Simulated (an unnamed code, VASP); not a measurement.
# CeCoGeH: VASP beside the unnamed code, part 2 of 2

Aim: how closely do two programs agree when they are given the same cell, functional and k mesh?

VASP 6.6.1 and the unnamed code.

So far: Set-up; VASP: relaxation of cell and atoms, PBEsol.

In doubt: a part-filled 4f shell, where there is one, can sit in one of many states, so energies may not be the lowest and differences between runs may mislead; derivatives with an open 4f shell can jump between states, which bears on forces and vibrations.

## (3) the unnamed code: relaxation of cell and atoms, PBEsol

Level of this step: the unnamed code beside VASP: Kohn-Sham DFT, plane waves, PBEsol (unnamed code).

The unnamed code runs on its default PAW (the set named soft_2) files.

The same cell, functional, mesh and smearing now go to the unnamed code, which takes its cutoff from its data sets.

input.yaml

```yaml
crystal:
  lattice:
    - [3.9579367179, 0.0, 0.0]
    - [0.0, 3.9579367179, 0.0]
    - [0.0, 0.0, 7.1992821643]
  atoms:
    - { symbol: Ce, position: [0.0, 0.5, 0.324907994], spin: 1.0 }
    - { symbol: Ce, position: [0.5, 0.0, 0.675092006], spin: 1.0 }
    - { symbol: Ge, position: [0.0, 0.5, 0.8227839477] }
    - { symbol: Ge, position: [0.5, 0.0, 0.1772160523] }
    - { symbol: Co, position: [0.5, 0.5, 0.0], spin: 2.0 }
    - { symbol: Co, position: [0.0, 0.0, 0.0], spin: 2.0 }
    - { symbol: H, position: [0.0, 0.0, 0.5] }
    - { symbol: H, position: [0.5, 0.5, 0.5] }
hamiltonian:
  xc: pbesol
  pseudopotentials: { kind: paw }
magnetization:
  spin_polarized: true
kpoints:
  mp_grid: { grid: [5, 5, 3] }
scf:
  occupations: { method: gaussian, width: 0.1 }
relax:
  f_tol: 0.01
  max_steps: 60
  cell: { stress_tol: 0.05 }
output:
  forces: true
  stress: true
  write_density: true
  write_potential: true
  elf: true
  volumetric_format: npy
```

The run is started by

```
dft run input.yaml --threads 4 --pin off --max-ram 9216MiB --backend cpu --events-out ev --progress --plain --runs-dir out
```

Numbers of over 12 decimals in the logs are rounded to 6 here.

What it wrote:

```text
band count auto-derived: 63 (N_el = 88.0; filled up to band 44; 57 by the electrons, moments and atoms)
Engine: dft, aarch64-unknown-linux-gnu
Pseudopotentials: kind: paw
Pseudopotential: Ce, paw, valence charge 12, recommended cutoff 420 eV (normal), Ce.paw
Pseudopotential: Ge, paw, valence charge 14, recommended cutoff 420 eV (normal), Ge.paw
Pseudopotential: Co, paw, valence charge 17, recommended cutoff 420 eV (normal), Co.paw
Pseudopotential: H, paw, valence charge 1, recommended cutoff 420 eV (normal), H.paw
Functional definition: PBEsol
  exchange = pbesol_x
  correlation = pbesol_c
Crystal: 8 atoms, lattice volume = 112.779 Å³
Basis set: ecut = 420 eV, 2201 PW (Γ), exchange–correlation on 54×54×100 points (8 copies of the dense FFT grid, shifted against one another)
Bands: 63, of which v1, the nominal top of the filled ones, is band 44 counted from 1 (43 counted from 0)
Symmetry: 16 space group operations
Space group: P4/nmm (ITA 129), of the structure as read, at distance tolerance 4.8e-5 Å
Magnetic group: BNS 129.411 (UNI 1071), of the structure as read, at distance tolerance 4.8e-5 Å
k-points: 12 of 75
Non-local potential: Ce, projectors of the file, l = 0: 3, l = 1: 2, l = 2: 2, l = 3: 3
Non-local potential: Ge, projectors of the file, l = 0: 2, l = 1: 2, l = 2: 3, l = 3: 1
Non-local potential: Co, projectors of the file, l = 0: 3, l = 1: 2, l = 2: 3, l = 3: 1
Non-local potential: H, projectors of the file, l = 0: 2, l = 1: 1
PAW form: soft (Blöchl's): semilocal exchange-correlation on the pseudo side does not see the compensation charge
PAW frozen core: Ce, regenerated for the run's functional, and the local potential with it (the file was generated under x = pbe(κ = 0.804, μ = 0.219515), c = pbe(β = 0.066725))
PAW frozen core: Ge, regenerated for the run's functional, and the local potential with it (the file was generated under x = pbe(κ = 0.804, μ = 0.219515), c = pbe(β = 0.066725))
PAW frozen core: Co, regenerated for the run's functional, and the local potential with it (the file was generated under x = pbe(κ = 0.804, μ = 0.219515), c = pbe(β = 0.066725))
PAW one-centre angular grid: Ce, 590 points (default); XC on 64 Gauss nodes
PAW one-centre angular grid: Ge, 590 points (default); XC on 64 Gauss nodes
PAW one-centre angular grid: Co, 590 points (default); XC on 64 Gauss nodes
PAW one-centre angular grid: H, 110 points (default); XC on 64 Gauss nodes
Initial density: superposition of atomic densities (chi_scale 0.1, normalization cell, long waves kept (reshape's long-wave potential 0.54 eV rms))
Starting moments: Σ|m| = 6 μB on 4 of 8 sites
Initial wavefunctions: pseudopotential atomic-orbital guess
Functional: x = pbesol(κ = 0.804, μ = 0.123457), c = pbesol(β = 0.046)
SCF iter   1: F=—  HF=-31702.984486 eV  |F-HF|=—  |Δ(HF+E_count)|=         —  Δρ=1.12e-1 (↑1.12e-1 ↓8.77e-2)  dr2=2.59e1  dr2_m=1.38e0  M=3.176 μB ∫|m|=3.921 μB  β_m=0.30  ethr=3.10e-3  ⟨swp⟩=4.2  Hψ=6059  notcnv=0
Mixer restart at iter 1: flushing history
preconditioner: auto → Kerker (q_TF=auto, 2.618 Å⁻¹)  [metal: Δε(μ)=0.049 eV  Ē_g=12.927 eV  σ=0.100 eV  W_gap=0.26  n_scr=36 (ndim 8)  ℏωp=28.8 eV  f_vac=0.001  D(μ)=7.59/eV (n_scr^D=74)]
spin=Collinear: Kerker preconditioning applied to the charge; magnetization (m = ρ↑ − ρ↓) channel mixes plain (no charge-response kernel on spin).
SCF iter   2: F=—  HF=-31697.561910 eV  |F-HF|=—  |Δ(HF+E_count)|=    5.42e0  Δρ=6.55e-2 (↑6.55e-2 ↓4.91e-2)  dr2=6.86e0  dr2_m=7.62e-1  M=3.004 μB ∫|m|=3.770 μB  β_m=0.41  ethr=3.10e-3  ⟨swp⟩=4.0  Hψ=3257  notcnv=0  defer=279
SCF iter   3: F=—  HF=-31697.618776 eV  |F-HF|=—  |Δ(HF+E_count)|=   5.69e-2  Δρ=3.39e-2 (↑3.39e-2 ↓2.85e-2)  dr2=1.50e0  dr2_m=3.82e-1  M=2.673 μB ∫|m|=3.468 μB  β_m=0.55  ethr=3.10e-3  ⟨swp⟩=5.2  Hψ=3314  notcnv=0  defer=238
SCF iter   4: F=—  HF=-31698.157872 eV  |F-HF|=—  |Δ(HF+E_count)|=   5.39e-1  Δρ=3.55e-2 (↑9.11e-3 ↓3.55e-2)  dr2=1.34e0  dr2_m=4.54e-1  M=1.997 μB ∫|m|=2.921 μB  β_m=0.55  ethr=1.71e-3  ⟨swp⟩=7.5  Hψ=4218  notcnv=0  defer=188
SCF iter   5: F=—  HF=-31698.892546 eV  |F-HF|=—  |Δ(HF+E_count)|=   7.35e-1  Δρ=2.85e-2 (↑2.85e-2 ↓6.48e-3)  dr2=3.72e-1  dr2_m=2.74e-1  M=1.023 μB ∫|m|=2.338 μB  β_m=0.89  ethr=1.53e-3  ⟨swp⟩=5.7  Hψ=3928  notcnv=0  defer=115
SCF iter   6: F=—  HF=-31699.324012 eV  |F-HF|=—  |Δ(HF+E_count)|=   4.31e-1  Δρ=2.75e-2 (↑2.75e-2 ↓9.45e-3)  dr2=1.11e0  dr2_m=1.04e-1  M=0.369 μB ∫|m|=1.623 μB  β_m=0.74  ethr=4.23e-4  ⟨swp⟩=2.5  Hψ=3041  notcnv=0  defer=101
SCF iter   7: F=—  HF=-31699.111332 eV  |F-HF|=—  |Δ(HF+E_count)|=         —  Δρ=1.93e-2 (↑1.93e-2 ↓1.03e-2)  dr2=1.76e-1  dr2_m=2.25e-1  M=0.111 μB ∫|m|=0.875 μB  β_m=0.74  ethr=4.23e-4  ⟨swp⟩=2.9  Hψ=3026  notcnv=0  defer=97
Mixer restart at iter 7: flushing history
SCF iter   8: F=—  HF=-31699.105932 eV  |F-HF|=—  |Δ(HF+E_count)|=   5.40e-3  Δρ=1.94e-2 (↑6.46e-3 ↓1.94e-2)  dr2=3.52e-1  dr2_m=6.98e-2  M=0.155 μB ∫|m|=0.628 μB  β_m=0.84  ethr=2.00e-4  ⟨swp⟩=3.3  Hψ=3348  notcnv=0  defer=72
[...]
SCF 1 converged in 19 iterations: F = -31699.095721 eV  dr2 = 5.18e-8
  greatest PAW one-centre occupation: 1.000 electrons in one spin orbital (limit 2), on the Co atom at site 5 (counted from 0), in its partial waves of l = 1
relax step   1: F+E_penalty+E_count = -31699.09572120 eV  Δ(F+E_penalty+E_count) = +0.000e0 eV  max|allowed force component| = 4.085e-2 eV/Å  Δτ_max = 0.0000 Å  P = +0.124 GPa  Ω = 112.779 Å³  (19 SCF iters, dr2 threshold 1.00e-7 eV, accepted)
[...]
relax step   2: F+E_penalty+E_count = -31699.09383679 eV  Δ(F+E_penalty+E_count) = +1.884e-3 eV  max|allowed force component| = 8.676e-2 eV/Å  Δτ_max = 0.0143 Å  P = -0.546 GPa  Ω = 113.811 Å³  energy of the carried Pulay correction = -5.150e-4 eV  (14 SCF iters, dr2 threshold 1.31e-7 eV, rejected (line search))
[...]
relax step   3: F+E_penalty+E_count = -31699.09615241 eV  Δ(F+E_penalty+E_count) = -4.312e-4 eV  max|allowed force component| = 1.601e-2 eV/Å  Δτ_max = 0.0072 Å  P = -0.128 GPa  Ω = 113.180 Å³  energy of the carried Pulay correction = -2.006e-4 eV  (15 SCF iters, accepted)
[...]
relax step   4: F+E_penalty+E_count = -31699.09620173 eV  Δ(F+E_penalty+E_count) = -4.932e-5 eV  max|allowed force component| = 1.986e-2 eV/Å  Δτ_max = 0.0035 Å  P = +0.137 GPa  Ω = 113.060 Å³  energy of the carried Pulay correction = -1.407e-4 eV  (12 SCF iters, dr2 threshold 5.78e-8 eV, rejected (line search))
[...]
relax step   5: F+E_penalty+E_count = -31699.09626894 eV  Δ(F+E_penalty+E_count) = -1.165e-4 eV  max|allowed force component| = 9.723e-4 eV/Å  Δτ_max = 0.0014 Å  P = -0.006 GPa  Ω = 113.119 Å³  energy of the carried Pulay correction = -1.702e-4 eV  (13 SCF iters, accepted)
[...]
relax step   6: F+E_penalty+E_count = -31699.09653441 eV  Δ(F+E_penalty+E_count) = -2.655e-4 eV  max|allowed force component| = 9.527e-4 eV/Å  Δτ_max = 0.0000 Å  P = -0.004 GPa  Ω = 113.119 Å³  stress off target by 1.79e-2 GPa  SCF on the basis re-selected at this cell (its energy is not comparable with the rows above)  (12 SCF iters)
basis re-selected at this cell: Δ(F+E_penalty+E_count) = -2.655e-4 eV, ΔP = +0.002 GPa vs the last step (what re-selecting the basis moved, of the pressure what is left beyond the Pulay correction that the steps carried, after the strain that the cell walked since its last selection, with what the two solves' SCF thresholds leave and, on support functions, any second-order correction that the steps lacked; it is no m [...]
SCF converged after 12 iterations
Magnetization: -0.0000 μB (44.0000 up, 44.0000 down)
Absolute magnetization: 0.0000 μB (∫|ρ↑−ρ↓|, with the PAW one-centre terms)
Spin contamination: 0.0000 ħ² per cell (⟨S²⟩ above its minimum at these occupations)
Per-site moments (μB) at R_I (Å): [(2.1043025301119431e-10, 0.969267), (2.1043055033509044e-10, 0.969267), (9.557822011050802e-12, 0.970161), (9.557884384009934e-12, 0.970161), (-7.149663208239241e-10, 0.970161), (-7.149660002448803e-10, 0.970161), (-5.384733418112617e-12, 0.969267), (-5.384591355548615e-12, 0.969267)]
Free energy (F): -31699.096534 eV
Harris-Foulkes:  -31699.096534 eV  (|F-HF|=7.28e-12)
Internal energy: -31699.068357 eV  (E = F + TS)
E sigma→0 (E₀):  -31699.082446 eV
Entropy (-TS):   -0.028177 eV (-3.522 meV/atom)
Fermi energy:    14.820532 eV
--- Per-component energies (eV) ---
  E_band       = -702.187554
  E_kinetic    = 1921.970961
  E_local      = -15428.873527  (includes V_loc(G=0)·N_el)
  E_nonlocal   = 1663.173376
  E_hartree    = 6873.146012
  E_xc         = -937.403326
  E_vxc        = -1069.852528  (∫ρ·V_xc dr)
  E_paw        = -17700.042200  (= ΣΔE_a)
  E_vpaw       = -1534.896031  (= ΣTr[D̂ρ^β])
  E_aug_tail   = -0.002137  (compensation charges beyond the density's cutoff)
  E_ewald      = -8093.702819
  E_core_change = 2.665302  (= ΣΔE_core)
  E_smearing   = -0.028177  (= −TS)
  E_closure    = -0.000000  (closes the sum)
  Σ components = -31699.096534   (vs F -31699.096534, Δ=0.00e0)
--- Forces (eV/Å), atoms counted from 1 ---
  atom   1  Ce    -0.00000000     0.00000000    -0.00095266
  atom   2  Ce    -0.00000000     0.00000000     0.00095266
  atom   3  Ge     0.00000000     0.00000000     0.00069669
  atom   4  Ge     0.00000000     0.00000000    -0.00069669
  atom   5  Co     0.00000000     0.00000000     0.00000000
  atom   6  Co     0.00000000     0.00000000     0.00000000
  atom   7  H      0.00000000     0.00000000     0.00000000
  atom   8  H      0.00000000     0.00000000    -0.00000000
  max |Σ_I F_I| component: 1.73e-17 eV/Å
--- Stress (GPa, compression-positive) ---
       -0.014987       0.000000       0.000000
        0.000000      -0.014987       0.000000
        0.000000       0.000000       0.017913
  P = ⅓ Tr σ = -0.0040 GPa (-0.040 kbar)
--- Band table (eV; the first three rows and the last of 24) ---
  k-point 0 ↑: bands = [... 40 lower, 14.1161, 14.2063, 14.5365, 14.6032, 14.7247, 14.9073, 14.9073, 15.1500, ... 15 higher]
  k-point 1 ↑: bands = [... 40 lower, 14.0279, 14.1164, 14.6032, 14.8082, 14.9867, 14.9867, 15.1199, 15.1199, ... 15 higher]
  k-point 2 ↑: bands = [... 40 lower, 13.8899, 14.1933, 14.3262, 14.7017, 14.8973, 14.9147, 15.0861, 15.1271, ... 15 higher]
  k-point 11 ↓: bands = [... 40 lower, 13.6003, 13.7993, 14.0182, 14.3039, 15.0422, 15.0521, 15.1101, 15.1178, ... 15 higher]
--- Relaxed structure (5 steps of the walk, 3 accepted, 1 SCFs on fresh bases) ---
  F+E_penalty+E_count = -31699.09653441 eV   max|allowed force component| = 9.527e-4 eV/Å   (the final SCF, on the basis selected at the relaxed cell)
  cell:  # Å, volume = 113.1187 Å³
    - [3.955723, 0, 0.0]
    - [0, 3.955723, 0.0]
    - [0.0, 0.0, 7.229073]
  atoms:
    - { symbol: Ce, position: [0, 0.5, 0.324515] }
    - { symbol: Ce, position: [0.5, 0, 0.675485] }
    - { symbol: Ge, position: [0, 0.5, 0.823960] }
    - { symbol: Ge, position: [0.5, 0, 0.176040] }
    - { symbol: Co, position: [0.5, 0.5, 0] }
    - { symbol: Co, position: [0, 0.0, 0] }
    - { symbol: H, position: [0, 0, 0.5] }
    - { symbol: H, position: [0.5, 0.5, 0.5] }
```

The job ended after 33 s (4 threads of Arm Neoverse V2, shared host; peak memory 0.62 GiB).

## (4) Differences

Known differences besides the potentials themselves: both relaxations stop at a tolerance, which leaves soft axes loose, and VASP keeps its plane-wave basis; the data sets hold 88 valence electrons in the unnamed code (default PAW (the set named soft_2) files) and 52 in VASP; the cutoff is 420 eV in the unnamed code and 360 eV in VASP; the unnamed code makes its cores anew for this functional, VASP keeps those of its PBE data sets; VASP leaves aspherical gradient terms in its spheres out (LASPH is not set), the unnamed code keeps them; the unnamed code adds a Pulay correction to the stress that steers its cell, VASP none. Total energies have different zeros and are not compared.

The two programs side by side:

| quantity | unnamed code | VASP | difference |
| --- | --- | --- | --- |
| volume (Å³) | 113.12 | 112.78 | +0.30 % |
| edge a after relaxation, in the typed setting (Å) | 3.956 | 3.958 | -0.06 % |
| edge c after relaxation, in the typed setting (Å) | 7.229 | 7.199 | +0.41 % |

The walks stopped with 0.00 GPa left in the unnamed code and 0.04 GPa in VASP; each walk ends within a tolerance, so the volume difference is uncertain by about these residues over the bulk modulus, most in soft cells.

## (5) Results

```yaml
difference_in_edge_c_after_relaxation_in_the_typed_setting_relaxation_of_cell_and_atoms_pbesol: 0.41 %
```

**Reading.** The difference in edge c after relaxation, in the typed setting is 0.41 % (relaxation of cell and atoms, PBEsol), within the 1.2 % picked in this series as the mark of a large difference, as far as the stopping tolerances let one tell. How closely two codes agree says nothing of how well the functional describes the real material.

[Lines on the potential files, build, host, timing and source positions are cut from VASP's logs without a mark.]

[Logs are printed without paths, hosts, clocks, repeated set-up lines and the standing remarks that a program may print on its own settings, such as how far it seeks lower states.]

[Hosts, paths, dates, database ids (printed as entryN), source tags and the programs' standing remarks are cut or masked in the printed files.]
